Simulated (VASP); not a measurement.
# Co2Si: magnetic orders

Wanted: the lowest of several collinear orders of Co2Si. The start is a cell from a database of measured crystal structures.

Program: VASP 6.6.1. Level of theory: r2SCAN, spin-polarised from a ferromagnetic start; plane waves and PAW (Co, Si), in the first sound run; inputs show where later runs differ. Results are calculated unless marked as measured.

Most raw output is cut from this account.

## Step 1: Starting point

Symmetry: Pnma, No. 62, orthorhombic system. Conventional cell: a = 4.918 Å, b = 3.738 Å, c = 7.109 Å, α = 90.00°, β = 90.00°, γ = 90.00°. Nearest to Co lie 5 Si at 2.32 to 2.62 Å and 5 Co at 2.54 to 2.65 Å. Nearest to Co lie 5 Si at 2.34 to 2.57 Å and 5 Co at 2.50 to 2.59 Å. Nearest to Si lie 10 Co at 2.32 to 2.62 Å. Farther neighbours are not listed.

Structure file:

```cif
data_structure
_symmetry_space_group_name_H-M 'Pnma'
_symmetry_Int_Tables_number 62
_cell_length_a 4.9180
_cell_length_b 3.7380
_cell_length_c 7.1090
_cell_angle_alpha 90.000
_cell_angle_beta 90.000
_cell_angle_gamma 90.000
_cell_volume 130.69
loop_
_atom_site_label
_atom_site_type_symbol
_atom_site_symmetry_multiplicity
_atom_site_Wyckoff_symbol
_atom_site_fract_x
_atom_site_fract_y
_atom_site_fract_z
_atom_site_occupancy
Co1 Co 4 c 0.32600 0.75000 0.93800 1
Co2 Co 4 c 0.46200 0.75000 0.28200 1
Si1 Si 4 c 0.79800 0.75000 0.88900 1
```

## Step 2: Relax in the ferromagnetic state

All later runs share one geometry, relaxed here from a start with parallel moments; where they turned over, the text says so.

Input file INCAR:

```
SYSTEM = Co2Si
PREC = Normal
ENCUT = 350
EDIFF = 1E-05
NELM = 120
ISMEAR = 0
SIGMA = 0.05
LREAL = .FALSE.
ALGO = Normal
METAGGA = R2SCAN
LASPH = .TRUE.
NBANDS = 72
ISPIN = 2
MAGMOM = 2 2 2 2 2 2 2 2 0 0 0 0
LMAXMIX = 4
LORBIT = 11
LWAVE = .FALSE.
LCHARG = .FALSE.
IBRION = 2
NSW = 30
ISIF = 3
EDIFFG = -0.02
POTIM = 0.4
```

Input file POSCAR:

```
Co2Si
1.0
    4.9180000000      0.0000000000      0.0000000000
    0.0000000000      3.7380000000      0.0000000000
    0.0000000000      0.0000000000      7.1090000000
Co Si
8 4
Direct
    0.3260000000      0.7500000000      0.9380000000
    0.6740000000      0.2500000000      0.0620000000
    0.1740000000      0.2500000000      0.4380000000
    0.8260000000      0.7500000000      0.5620000000
    0.4620000000      0.7500000000      0.2820000000
    0.5380000000      0.2500000000      0.7180000000
    0.0380000000      0.2500000000      0.7820000000
    0.9620000000      0.7500000000      0.2180000000
    0.7980000000      0.7500000000      0.8890000000
    0.2020000000      0.2500000000      0.1110000000
    0.7020000000      0.2500000000      0.3890000000
    0.2980000000      0.7500000000      0.6110000000
```

Input file KPOINTS:

```
Automatic mesh
0
Gamma
4 5 3
0 0 0
```

PAW data sets: Co and Si (PBE family, release 64).

Run with:

```bash
mpirun -np 1 vasp_std
```

Run time: 20 min. Hardware: 1 MPI rank of Intel Xeon 6975P-C (Granite Rapids), shared host; peak memory 0.25 GiB.

The magnetic state follows from one typed start and may not be the lowest. The k-mesh is coarse for a metal. SCAN-type functionals tend to overstate the moments of itinerant magnets. The PAW data sets were made with PBE, which is usual practice but a small mismatch for other functionals. The run keeps the 8 symmetry operations of its start, so it cannot find a distortion of lower symmetry.

Relaxation path:

| step | energy less that of the first step (eV) | largest force (eV/Å) | pressure (GPa) | volume (Å³) |
| --- | --- | --- | --- | --- |
| 1 | 0.0000 | 0.4041 | -9.31 | 130.69 |
| 2 | -0.0951 | 0.1743 | 8.45 | 121.34 |
| 3 | -0.1872 | 0.2607 | 0.48 | 125.03 |
| 4 | -0.1991 | 0.1312 | 0.19 | 125.16 |
| 5 | -0.2013 | 0.1552 | -0.05 | 125.26 |
| 6 | -0.2013 | 0.1450 | 0.00 | 125.24 |
| 7 | -0.2053 | 0.1080 | 0.05 | 125.28 |
| 8 | -0.2105 | 0.0654 | -0.32 | 125.39 |
| 9 | -0.2133 | 0.0498 | 0.32 | 125.05 |
| 10 | -0.2134 | 0.0415 | 0.43 | 124.95 |
| 11 | -0.2140 | 0.0275 | -0.20 | 125.31 |
| 12 | -0.2141 | 0.0280 | -0.18 | 125.20 |
| 13 | -0.2141 | 0.0281 | -0.15 | 125.17 |
| 14 | -0.2144 | 0.0172 | 0.01 | 125.13 |

| conventional cell, symmetrised | before | after | change |
| --- | --- | --- | --- |
| a (Å) | 4.918 | 4.862 | -1.1 % |
| b (Å) | 3.738 | 3.703 | -0.9 % |
| c (Å) | 7.109 | 6.950 | -2.2 % |
| volume (Å³/atom) | 10.89 | 10.43 | -4.3 % |

The atoms that moved most (Å, as changes of fractional coordinates times the final cell):

| atom | dx | dy | dz | length |
| --- | --- | --- | --- | --- |
| Si12 | -0.003 | 0.000 | -0.053 | 0.053 |
| Si9 | -0.003 | 0.000 | 0.053 | 0.053 |
| Si11 | 0.003 | 0.000 | 0.053 | 0.053 |
| Si10 | 0.003 | 0.000 | -0.053 | 0.053 |
| Co8 | 0.017 | 0.000 | 0.019 | 0.026 |
| Co5 | 0.017 | 0.000 | -0.019 | 0.026 |
| Co7 | -0.017 | 0.000 | -0.019 | 0.026 |
| Co6 | -0.017 | 0.000 | 0.019 | 0.026 |

The relaxed structure:

```xyz
12
Lattice="4.8620 0.0000 0.0000 0.0000 3.7031 0.0000 0.0000 0.0000 6.9498" Properties=species:S:1:pos:R:3 pbc="T T T"
Co    1.5928    2.7773    6.5049
Co    3.2692    0.9258    0.4450
Co    0.8382    0.9258    3.0299
Co    4.0238    2.7773    3.9199
Co    2.2631    2.7773    1.9407
Co    2.5989    0.9258    5.0092
Co    0.1679    0.9258    5.4156
Co    4.6941    2.7773    1.5342
Si    3.8771    2.7773    6.2315
Si    0.9849    0.9258    0.7183
Si    3.4159    0.9258    2.7566
Si    1.4461    2.7773    4.1933
```

Numbers from this step:

| Property | Result |
| --- | --- |
| electronic cycles | 105 |
| electrons | 88 |
| free energy (TOTEN) | -144.9703 eV |
| energy at zero smearing | -144.9685 eV |
| Fermi energy | 11.79 eV |
| moment of the cell, from the last line of the log | 6.012 μB |
| labelled metallic, from the levels on this mesh | yes |

Spin moment in the PAW sphere by atom:

| atom | spin moment in the PAW sphere (μB) |
| --- | --- |
| Co1 | 0.63 |
| Co2 | 0.63 |
| Co3 | 0.63 |
| Co4 | 0.63 |
| Co5 | 1.05 |
| Co6 | 1.05 |
| Co7 | 1.05 |
| Co8 | 1.05 |
| Si9 | -0.04 |
| Si10 | -0.04 |
| Si11 | -0.04 |
| Si12 | -0.04 |

The run ended after 14 ionic steps, 0.214 eV below its first step, once forces and stress met EDIFFG = -0.02.

## Step 3: Magnetic order, start order fm, signs ++++++++

This step: r2SCAN, spin-polarised, from parallel moments; plane waves and PAW (Co, Si) (VASP 6.6.1).

Each run starts from other signs of the moments at the same geometry and cutoff; gentle mixing helps it keep them. Any wave vector in a name is a fraction of the reciprocal vectors of the first cell as typed.

Input file INCAR:

```
SYSTEM = Co2Si
PREC = Normal
ENCUT = 350
EDIFF = 1E-06
NELM = 150
ISMEAR = 0
SIGMA = 0.05
LREAL = .FALSE.
ALGO = Normal
METAGGA = R2SCAN
LASPH = .TRUE.
NBANDS = 70
ISPIN = 2
MAGMOM = 2 2 2 2 2 2 2 2 0 0 0 0
LMAXMIX = 4
LORBIT = 11
LWAVE = .FALSE.
LCHARG = .TRUE.
AMIX = 0.2
BMIX = 1E-04
AMIX_MAG = 0.8
BMIX_MAG = 1E-04
```

Input file POSCAR:

```
Co2Si
1.0
    4.8620003295      0.0000000000      0.0000000000
    0.0000000000      3.7030741189      0.0000000000
    0.0000000000      0.0000000000      6.9498314684
Co Si
8 4
Direct
    0.3276016143      0.7500000000      0.9359732836
    0.6723983857      0.2500000000      0.0640267164
    0.1723983857      0.2500000000      0.4359732836
    0.8276016143      0.7500000000      0.5640267164
    0.4654592939      0.7500000000      0.2792407309
    0.5345407061      0.2500000000      0.7207592691
    0.0345407061      0.2500000000      0.7792407309
    0.9654592939      0.7500000000      0.2207592691
    0.7974375790      0.7500000000      0.8966395193
    0.2025624210      0.2500000000      0.1033604807
    0.7025624210      0.2500000000      0.3966395193
    0.2974375790      0.7500000000      0.6033604807
```

KPOINTS is that of step 2.

Run with:

```bash
mpirun -np 1 vasp_std
```

Run time: 2.9 min. Hardware: 1 MPI rank; peak memory 0.23 GiB.

This step gave:

```yaml
electronic_cycles: 20
free_energy_toten: -144.9461 eV
energy_at_zero_smearing: -144.9444 eV
moment_of_the_cell_from_the_last_line_of_the_log: 6.011 μB
```

Spin density in the ac plane at fractional y = 0.250, with atoms of Co and Si within 0.2 Å of it.

Ten even steps from '0' (0.0 e/Å³) to '9' (1.4 e/Å³), each cell a mean:
```
00000000000000
00000000000000
32000000000002
97200002210015
98300047720015
44100159830001
01000046410000
00000011000000
00000000000000
01220000000000
03541000000000
03641000000000
01210000000000
00000000000000
00000000000000
00000000000000
00000000110000
00000000243000
00000000364100
00000000143100
```
Columns run along a (4.9 Å), rows up along c (6.9 Å). Atoms in or near the plane, at fractional coordinates: Co at (0.67, 0.06), Co at (0.17, 0.44), Co at (0.53, 0.72), Co at (0.03, 0.78), Si at (0.20, 0.10), Si at (0.70, 0.40).

Valence density in the ac plane at fractional y = 0.250, with atoms of Co and Si within 0.2 Å of it. It is the smooth field of the valence electrons, not physical close to the nuclei.

Ten even steps from '_' (0.0 e/Å³) to '@' (8.4 e/Å³), each cell a mean:
```
________________......______
____________________________
--::..____________________..
%%**::______..::..______..==
@@##::____..==##**::____..==
==--..____..++@@%%::______::
..__________::++==..________
______________....__________
____________________________
__::==--..__________________
..++%%##::__________________
..++@@##::__________________
__::----..__________________
____________________________
____________________________
____________________________
________________..::..______
______________..--##++::____
______________..++@@##::____
______________..--**==..____
```
Columns run along a (4.9 Å), rows up along c (6.9 Å). Atoms in or near the plane, at fractional coordinates: Co at (0.67, 0.06), Co at (0.17, 0.44), Co at (0.53, 0.72), Co at (0.03, 0.78), Si at (0.20, 0.10), Si at (0.70, 0.40).

The largest moment at the end is 1.05 μB, and the moments of the cell sum to 6.01 μB.

## Step 4: Magnetic order, start order AFM 1, signs +-+--+-+

This step: r2SCAN, spin-polarised, from moments of both signs; plane waves and PAW (Co, Si) (VASP 6.6.1).

INCAR, as its differences from that of step 3:

```diff
@@ -13,3 +13,3 @@
 ISPIN = 2
-MAGMOM = 2 2 2 2 2 2 2 2 0 0 0 0
+MAGMOM = 2 -2 2 -2 -2 2 -2 2 0 0 0 0
 LMAXMIX = 4
```

POSCAR is that of step 3.

KPOINTS is that of step 3.

Run with:

```bash
mpirun -np 1 vasp_std
```

Elapsed: 4.9 min, on 1 MPI rank; peak memory 0.24 GiB.

This step gave:

| Item | Value |
| --- | --- |
| electronic cycles | 34 |
| free energy (TOTEN) | -144.4285 eV |
| energy at zero smearing | -144.4194 eV |
| Fermi energy | 11.85 eV |

Spin moment in the PAW sphere by atom:

| atom | spin moment in the PAW sphere (μB) |
| --- | --- |
| Co1 | 0.598 |
| Co2 | -0.598 |
| Co3 | 0.598 |
| Co4 | -0.598 |
| Co5 | 0.231 |
| Co6 | -0.231 |
| Co7 | 0.231 |
| Co8 | -0.231 |
| Si9 | 0.007 |
| Si10 | -0.007 |
| Si11 | 0.007 |
| Si12 | -0.007 |

Force by atom:

| atom | x (eV/Å) | y (eV/Å) | z (eV/Å) | size |
| --- | --- | --- | --- | --- |
| Co1 | -0.249 | 0.000 | -0.134 | 0.283 |
| Co2 | 0.249 | 0.000 | 0.134 | 0.283 |
| Co3 | 0.249 | 0.000 | -0.134 | 0.283 |
| Co4 | -0.249 | 0.000 | 0.134 | 0.283 |
| Co5 | -0.112 | 0.000 | 0.259 | 0.282 |
| Co6 | 0.112 | 0.000 | -0.259 | 0.282 |
| Co7 | 0.112 | 0.000 | 0.259 | 0.282 |
| Co8 | -0.112 | 0.000 | -0.259 | 0.282 |
| Si9 | 0.180 | 0.000 | -0.068 | 0.192 |
| Si10 | -0.180 | 0.000 | 0.068 | 0.192 |
| Si11 | -0.180 | 0.000 | -0.068 | 0.192 |
| Si12 | 0.180 | 0.000 | 0.068 | 0.192 |

Spin density in the ac plane at fractional y = 0.250, with atoms of Co and Si within 0.2 Å of it.

Ten even steps from '_' (-0.78 e/Å³) to '@' (0.71 e/Å³), each cell a mean:
```
++++++++++++++++++====++++++
++++++++++++++++++++++++++++
++++++++++++++++++++++++++++
****++++++++++==++++++++++**
##**++++++++==--====++++++++
**++++++++++==----==++++++++
++++++++++++======++++++++++
++++++++++++++++++++++++++++
++++++++++++++++++++++++++++
++****##++++++++++++++++++++
++##@@@@**++++++++++++++++++
++##@@@@**++++++++++++++++++
++**##**++++++++++++++++++++
++++++++++++++++++++++++++++
++++++++++++++++++++++++++++
++++++++++++++++++++++++++++
++++++++++++++++======++++++
++++++++++++++==--..::==++++
++++++++++++++==::__..==++++
++++++++++++++==--::::==++++
```
Columns run along a (4.9 Å), rows up along c (6.9 Å). Atoms in or near the plane, at fractional coordinates: Co at (0.67, 0.06), Co at (0.17, 0.44), Co at (0.53, 0.72), Co at (0.03, 0.78), Si at (0.20, 0.10), Si at (0.70, 0.40).

Valence density in the ac plane at fractional y = 0.250, with atoms of Co and Si within 0.2 Å of it. It is the smooth field of the valence electrons, not physical close to the nuclei.

Ten even steps from '0' (0.0 e/Å³) to '9' (8.4 e/Å³), each cell a mean:
```
00000000111000
00000000000000
32100000000001
86200012200014
97200147620014
43100159820002
10000025410000
00000001100000
00000000000000
02431000000000
15872000000000
15972000000000
02331000000000
00100000000000
00000000000000
00000000000000
00000000121000
00000001375200
00000001597200
00000001364100
```
Columns run along a (4.9 Å), rows up along c (6.9 Å). Atoms in or near the plane, at fractional coordinates: Co at (0.67, 0.06), Co at (0.17, 0.44), Co at (0.53, 0.72), Co at (0.03, 0.78), Si at (0.20, 0.10), Si at (0.70, 0.40).

The largest moment at the end is 0.60 μB, and the moments of the cell sum to 0.00 μB.

## Step 5: Magnetic order, start order AFM 2, signs +--++--+

INCAR, as its differences from that of step 4:

```diff
@@ -13,3 +13,3 @@
 ISPIN = 2
-MAGMOM = 2 -2 2 -2 -2 2 -2 2 0 0 0 0
+MAGMOM = 2 -2 -2 2 2 -2 -2 2 0 0 0 0
 LMAXMIX = 4
@@ -17,3 +17,3 @@
 LWAVE = .FALSE.
-LCHARG = .TRUE.
+LCHARG = .FALSE.
 AMIX = 0.2
```

POSCAR is that of step 4.

KPOINTS is that of step 4.

Run with:

```bash
mpirun -np 1 vasp_std
```

Elapsed: 3.5 min, on 1 MPI rank; peak memory 0.24 GiB.

Spin moment in the PAW sphere by atom:

| atom | spin moment in the PAW sphere (μB) |
| --- | --- |
| Co1 | 0.16 |
| Co2 | -0.16 |
| Co3 | -0.16 |
| Co4 | 0.16 |
| Co5 | 1.05 |
| Co6 | -1.05 |
| Co7 | -1.05 |
| Co8 | 1.05 |
| Si9 | 0.01 |
| Si10 | -0.01 |
| Si11 | -0.01 |
| Si12 | 0.01 |

The largest moment at the end is 1.05 μB, and the moments of the cell sum to 0.00 μB.

## Step 6: Magnetic order, start order AFM 3, signs ++----++

INCAR, as its differences from that of step 5:

```diff
@@ -13,3 +13,3 @@
 ISPIN = 2
-MAGMOM = 2 -2 -2 2 2 -2 -2 2 0 0 0 0
+MAGMOM = 2 2 -2 -2 -2 -2 2 2 0 0 0 0
 LMAXMIX = 4
```

POSCAR is that of step 5.

KPOINTS is that of step 5.

Run with:

```bash
mpirun -np 1 vasp_std
```

The job ended after 18 min (1 MPI rank; peak memory 0.24 GiB).

The largest moment at the end is 0.79 μB, and the moments of the cell sum to 0.00 μB.

## Step 7: Magnetic order, start order AFM 4, signs +-+-++--

INCAR, as its differences from that of step 6:

```diff
@@ -13,3 +13,3 @@
 ISPIN = 2
-MAGMOM = 2 2 -2 -2 -2 -2 2 2 0 0 0 0
+MAGMOM = 2 -2 2 -2 2 2 -2 -2 0 0 0 0
 LMAXMIX = 4
```

POSCAR is that of step 6.

KPOINTS is that of step 6.

Run with:

```bash
mpirun -np 1 vasp_std
```

It took 20 min on 1 MPI rank; peak memory 0.24 GiB.

The run was stopped at its time limit, so it gives no result of its own.

## Step 8: No spin polarisation

This step: r2SCAN, no spin polarisation; plane waves and PAW (Co, Si) (VASP 6.6.1).

A run without spin shows what magnetism as such gains.

INCAR, as its differences from that of step 7:

```diff
@@ -11,6 +11,3 @@
 LASPH = .TRUE.
-NBANDS = 70
-ISPIN = 2
-MAGMOM = 2 -2 2 -2 2 2 -2 -2 0 0 0 0
-LMAXMIX = 4
+NBANDS = 56
 LORBIT = 11
```

POSCAR is that of step 7.

KPOINTS is that of step 7.

Run with:

```bash
mpirun -np 1 vasp_std
```

Wall time 86 s (1 MPI rank); peak memory 0.17 GiB.

This run has no spin polarisation, so a moment on Co, if there is one, isn't seen.

Numbers from this step:

```
electronic cycles       : 20
free energy (TOTEN)     : -144.3736 eV
energy at zero smearing : -144.3655 eV
Fermi energy            : 11.83 eV
```

Force by atom:

| atom | x (eV/Å) | y (eV/Å) | z (eV/Å) | size |
| --- | --- | --- | --- | --- |
| Co1 | -0.144 | 0.000 | -0.214 | 0.258 |
| Co2 | 0.144 | 0.000 | 0.214 | 0.258 |
| Co3 | 0.144 | 0.000 | -0.214 | 0.258 |
| Co4 | -0.144 | 0.000 | 0.214 | 0.258 |
| Co5 | -0.124 | 0.000 | 0.369 | 0.389 |
| Co6 | 0.124 | 0.000 | -0.369 | 0.389 |
| Co7 | 0.124 | 0.000 | 0.369 | 0.389 |
| Co8 | -0.124 | 0.000 | -0.369 | 0.389 |
| Si9 | 0.117 | 0.000 | -0.106 | 0.158 |
| Si10 | -0.117 | 0.000 | 0.106 | 0.158 |
| Si11 | -0.117 | 0.000 | -0.106 | 0.158 |
| Si12 | 0.117 | 0.000 | 0.106 | 0.158 |

Energy at zero smearing: -144.36552 eV.

## Step 9: Summary

This step: collinear magnetic orders, r2SCAN; plane waves and PAW (VASP 6.6.1).

No new run; the numbers come from the runs before.

This step gave:

```
mean moment in the lowest run : 0.8375 μB
```

Orders, by row:

| order | signs | energy above the lowest (meV/magnetic atom) | total moment (μB) | mean moment on carriers (μB) | gap on the mesh (eV) | signs at the end, of the atoms given a moment |
| --- | --- | --- | --- | --- | --- | --- |
| fm | ++++++++ | 0 | 6.011 | 0.8375 | 0 | ++++++++ |
| afm 1 | +-+--+-+ | 65.62 | 0 | 0.4145 | 0 | +-+-+-+- |
| afm 2 | +--++--+ | 39.4 | 0 | 0.604 | 0 | +--++--+ |
| afm 3 | ++----++ | 57.63 | 0 | 0.6735 | 0 | --++--++ |
| nm |  | 72.36 | 0 | 0 | 0 | - |

## Step 10: Magnetic order, other settings

This step: r2SCAN, spin-polarised, from parallel moments; plane waves and PAW (Co, Si) (VASP 6.6.1).

The run is repeated with some settings moved, to see what they change.

Input file INCAR:

```
SYSTEM = Co2Si
PREC = Single
ENCUT = 350
EDIFF = 1E-05
NELM = 120
ISMEAR = 2
SIGMA = 0.1
LREAL = .FALSE.
ALGO = Normal
METAGGA = R2SCAN
LASPH = .TRUE.
NBANDS = 72
ISPIN = 2
MAGMOM = 2 2 2 2 2 2 2 2 0 0 0 0
LMAXMIX = 4
LORBIT = 11
LWAVE = .FALSE.
LCHARG = .FALSE.
```

POSCAR is that of step 8.

KPOINTS is that of step 8.

Run with:

```bash
mpirun -np 1 vasp_std
```

The job ended after 5.8 min (1 MPI rank; peak memory 0.21 GiB).

Settings moved on purpose: ISMEAR = 2, SIGMA = 0.1 and PREC = Single. The run ended without an error; the comparison shows what it cost.

Against the run that it repeats, EDIFF, NBANDS and AMIX also differ.

Side by side:

| quantity | this run | the run it repeats | difference |
| --- | --- | --- | --- |
| energy at zero smearing (eV) | -144.93 | -144.94 | 0.0153 |
| free energy (TOTEN) (eV) | -144.93 | -144.95 | 0.0180 |
| Fermi energy (eV) | 11.784 | 11.788 | -0.00350 |
| moment of the cell, from the last line of the log (μB) | 6.0004 | 6.0114 | -0.0110 |
| electronic cycles | 18 | 20 | -2 |

The total energy moves by 1.3 meV an atom.

## Step 11: Outcome

```yaml
mean_moment_in_the_lowest_run: 0.838 μB
```

In words: The lowest run started as fm and holds 0.84 μB on average over the atoms that were given a moment; the next state, from afm 2, lies 39.4 meV a magnetic atom higher. The runs hold very different moments, so the differences mix spin states with orders. It ends with the signs ++++++++ and a net moment of 6.01 μB a cell: the moments given at the start all parallel. The starts afm 1 and afm 3 ended with other signs than typed, or lost moments. The cell was not relaxed for each state; the pressures of the magnetic ones run from -2.6 to 0.1 GPa, which can move the order. On this k mesh the moments and energy differences of a metal are not converged, and no denser mesh was tried, so the order found is tentative. The order afm 4 ran without a converged result and may lie lower. No other collinear orders were tried, and their comparison leaves spin-orbit coupling out.

[Lines on the potential files, build, host, timing and source positions are cut from VASP's logs without a mark.]

[Logs are printed without paths, hosts, clocks, repeated set-up lines and the standing remarks that a program may print on its own settings, such as how far it seeks lower states.]

[Hosts, paths, dates, database ids (printed as entryN), source tags and the programs' standing remarks are cut or masked in the printed files.]

[In band tables of VASP the shares of atoms and orbitals are scaled to a sum of 1 inside the atoms' spheres.]

[Runs that stopped without an error message from VASP are left out.]
